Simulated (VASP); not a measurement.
# Gallium with PBE + D3(BJ): from relaxation to properties, part 4 of 4

What structure does Gallium take at this level, and what are its properties? Left out of this account: 1 further run (density of states: its dispersion library returned no energy). The start is a cell from a database of measured crystal structures.

VASP 6.6.1; PBE with D3(BJ); plane waves and PAW (Ga_d).

Still holding for the runs below: The k-mesh is coarse for a metal.

So far. Step 6 (Density of states (PBE + D3(BJ))): The finer mesh and the other smearing move the Fermi level by -0.05 eV from the 5×5×4 run, one measure of the sampling error in the zero of the bands above. Of the states within 0.3 eV of the Fermi level, the largest shares in the PAW spheres are Ga p 44 % and Ga s 9 %. The rest lies in smaller channels or between the spheres. The relaxed cell has a, b, c = 4.539, 7.559, 4.499 Å (conventional setting).

## 9. Total and projected DOS (PBE + D3(BJ)), changed input

Here the states are counted by energy and projected on the atoms. Some settings are moved from the usual, to see what they do.

Contents of INCAR:

```
SYSTEM = Ga
PREC = High
ENCUT = 400
EDIFF = 1E-06
NELM = 100
ISMEAR = -5
SIGMA = 0.05
LREAL = .FALSE.
ALGO = Normal
GGA = PE
IVDW = 12
NBANDS = 40
LORBIT = 11
LWAVE = .FALSE.
LCHARG = .FALSE.
KPAR = 2
NEDOS = 2001
```

Contents of POSCAR:

```
Ga
1.0
    2.2696236201     -3.7794712162      0.0000000000
    2.2696236201      3.7794712162      0.0000000000
    0.0000000000      0.0000000000      4.4991018950
Ga
4
Direct
    0.3428689750      0.6571310250      0.4130854363
    0.1571310250      0.8428689750      0.9130854363
    0.6571310250      0.3428689750      0.5869145637
    0.8428689750      0.1571310250      0.0869145637
```

Contents of KPOINTS:

```
Automatic mesh
0
Gamma
7 7 6
0 0 0
```

PAW data sets: Ga_d (PBE family, release 64).

The run is started by

```sh
$ mpirun -np 2 vasp_std
```

Output:

```text
[... set-up lines as in an earlier step ...]
 entering main loop
       N       E                     dE             d eps       ncg     rms          rms(c)
DAV:   1     0.367456197969E+03    0.36746E+03   -0.20399E+04  5704   0.212E+03
DAV:   2     0.391306552289E+02   -0.32833E+03   -0.31262E+03  5192   0.485E+02
DAV:   3    -0.100930830530E+02   -0.49224E+02   -0.48674E+02  5928   0.134E+02
DAV:   4    -0.116339055174E+02   -0.15408E+01   -0.15388E+01  5912   0.277E+01
DAV:   5    -0.116643201855E+02   -0.30415E-01   -0.30401E-01  6448   0.396E+00    0.255E+00
DAV:   6    -0.115820599283E+02    0.82260E-01   -0.16964E-01  6968   0.512E+00    0.140E+00
DAV:   7    -0.115670044524E+02    0.15055E-01   -0.49454E-02  7840   0.219E+00    0.316E-01
DAV:   8    -0.115659590913E+02    0.10454E-02   -0.12249E-02  5600   0.104E+00    0.470E-02
DAV:   9    -0.115660773656E+02   -0.11827E-03   -0.10277E-03  6000   0.281E-01    0.249E-02
DAV:  10    -0.115660647786E+02    0.12587E-04   -0.17058E-04  5864   0.121E-01    0.567E-03
DAV:  11    -0.115660681762E+02   -0.33976E-05   -0.28311E-05  5992   0.522E-02    0.442E-03
DAV:  12    -0.115660652264E+02    0.29498E-05   -0.83013E-06  5872   0.302E-02    0.551E-04
DAV:  13    -0.115660647718E+02    0.45458E-06   -0.72448E-07  3888   0.602E-03
   1 F= -.12768162E+02 E0= -.12768162E+02  d E =0.000000E+00
 [... a notice as in an earlier step ...]
```

It took 66 s on 2 MPI ranks of AMD EPYC 7R43, shared host; peak memory 0.36 GiB.

Parts of OUTCAR (step 9):

```text
   NELECT =      52.0000    total number of electrons

 E-fermi :   5.0677

 k-point     1 :       0.0000    0.0000    0.0000
  band No.  band energies     occupation
    ...
     22       0.9701      2.00000
     23       1.4173      2.00000
     24       3.2672      2.00000
     25       3.3136      2.00000
     26       4.5932      2.00000
     27       5.9937      0.00000
     28       6.2165      0.00000
     29       6.3105      0.00000
     30      10.2232      0.00000
     31      10.6003      0.00000
    ...

 Edisp (eV)   -1.20210

  Total      -0.83065     0.31259     0.58755     0.00000    -0.00000     0.00000
  in kB     -17.24198     6.48854    12.19585     0.00000    -0.00000     0.00000
  external pressure =        0.48 kB  Pullay stress =        0.00 kB

 POSITION                                       TOTAL-FORCE (eV/Angst)
 -----------------------------------------------------------------------------------
      2.26962      1.18774      1.85851         0.000000     -0.136297      0.030312
      2.26962      2.59173      4.10806         0.000000      0.136297      0.030312
      2.26962     -1.18774      2.64059         0.000000      0.136297     -0.030312
      2.26962     -2.59173      0.39104         0.000000     -0.136297     -0.030312
 -----------------------------------------------------------------------------------
    total drift:                                0.000000     -0.000000      0.000000

  FREE ENERGIE OF THE ION-ELECTRON SYSTEM (eV)
  ---------------------------------------------------
  free  energy   TOTEN  =       -12.7681624888 eV

  energy  without entropy=      -12.7681624888  energy(sigma->0) =      -12.76816249

[... 9 parts as in an earlier step ...]

[... 8 further parts left out ...]
```

PREC = High changes the FFT grids.

Numbers from this step:

```
SCF cycles             : 13
bands                  : 40
Fermi energy           : 5.068 eV
pressure               : 0.04808 GPa
DOS at the Fermi level : 0.3975 states/eV/cell
```

The density of states has structure finer than the step of the table below, so its rows give means over 1 eV, whole bins alone (the curve runs from -12.0 to 4.58 eV). Peaks (eV: height): total -1.5: 2.62, 1.4: 2.60, 3.0: 2.27, 4.0: 2.08; Ga p -1.5: 1.11, 1.4: 0.782, 3.0: 0.798, 4.0: 0.79; Ga s -8.7: 0.461, -7.0: 0.591, -5.1: 0.596, 1.4: 0.564; Ga d -1.5: 0.0864, 1.4: 0.186, 3.0: 0.192, 4.0: 0.198.

States under -12.0 eV and over 4.6 eV are left out. Density of states against energy, zero at the Fermi level; means over each step; values in states/eV/cell:

| energy (eV) | total | Ga p | Ga s | Ga d |
| --- | --- | --- | --- | --- |
| -11 | 0.115 | 0.00173 | 0.0614 | 2.5e-4 |
| -10 | 0.546 | 0.0205 | 0.283 | 0.00430 |
| -9 | 0.877 | 0.0565 | 0.439 | 0.0126 |
| -8 | 0.849 | 0.0745 | 0.413 | 0.0167 |
| -7 | 1.11 | 0.116 | 0.532 | 0.0259 |
| -6 | 0.904 | 0.128 | 0.401 | 0.0220 |
| -5 | 1.29 | 0.221 | 0.541 | 0.0346 |
| -4 | 0.973 | 0.200 | 0.376 | 0.0302 |
| -3 | 1.27 | 0.368 | 0.334 | 0.0385 |
| -2 | 1.72 | 0.661 | 0.219 | 0.0538 |
| -1 | 1.78 | 0.785 | 0.130 | 0.0642 |
| 0 | 0.792 | 0.338 | 0.0767 | 0.0393 |
| 1 | 1.68 | 0.554 | 0.334 | 0.115 |
| 2 | 1.74 | 0.566 | 0.314 | 0.133 |
| 3 | 1.81 | 0.634 | 0.282 | 0.150 |
| 4 | 1.80 | 0.678 | 0.206 | 0.172 |

Force by atom:

| atom | x (eV/Å) | y (eV/Å) | z (eV/Å) | size |
| --- | --- | --- | --- | --- |
| Ga1 | 0.000 | -0.136 | 0.030 | 0.140 |
| Ga2 | 0.000 | 0.136 | 0.030 | 0.140 |
| Ga3 | 0.000 | 0.136 | -0.030 | 0.140 |
| Ga4 | 0.000 | -0.136 | -0.030 | 0.140 |

Against the sound run “Density of states (PBE + D3(BJ))”, the energy at zero smearing moves by +0.0 meV an atom, the pressure by +0.01 GPa and the Fermi level by +0.00 eV. Of the states within 0.3 eV of the Fermi level, the largest shares in the PAW spheres are Ga p 44 % and Ga s 9 %. The rest lies in smaller channels or between the spheres.

## 10. Results

| Item | Value |
| --- | --- |
| relaxed volume | 19.30 Å³/atom |
| relaxed conventional cell a, b, c | 4.539, 7.559, 4.499 Å |
| space group after relaxing, within 0.02 Å | Cmce (No. 64) |
| band gap | none, a metal |
| DOS at the Fermi level | 0.397 states/eV/cell |
| shallowest level of the frozen cores | Ga1 3p, 94.5 eV deep |

**Reading.** With PBE + D3(BJ), Gallium relaxes to 19.30 Å³/atom in space group Cmce (held by the symmetry of the run) and comes out as a metal. Against the listed cell the volume lies -1.5 % (a +0.4 %, b -1.3 %, c -0.6 %). Bands along the symmetry lines (PBE + D3(BJ)): Of the bands kept, 4 cross the Fermi level on this path. Spin-orbit coupling is left out; it would split some degenerate bands. The k-sampling is coarse for a metal, so the Fermi level, pressures and the shape of the cell carry errors. No search among competing phases was made. All values are for a static lattice at zero temperature.

[Lines on the potential files, build, host, timing and source positions are cut from VASP's logs without a mark.]

[Logs are printed without paths, hosts, clocks, repeated set-up lines and the standing remarks that a program may print on its own settings, such as how far it seeks lower states.]

[Hosts, paths, dates, database ids (printed as entryN), source tags and the programs' standing remarks are cut or masked in the printed files.]

[A measured line is paired with the nearest computed mode of its activity, which favours agreement.]

[In band tables of VASP the shares of atoms and orbitals are scaled to a sum of 1 inside the atoms' spheres.]
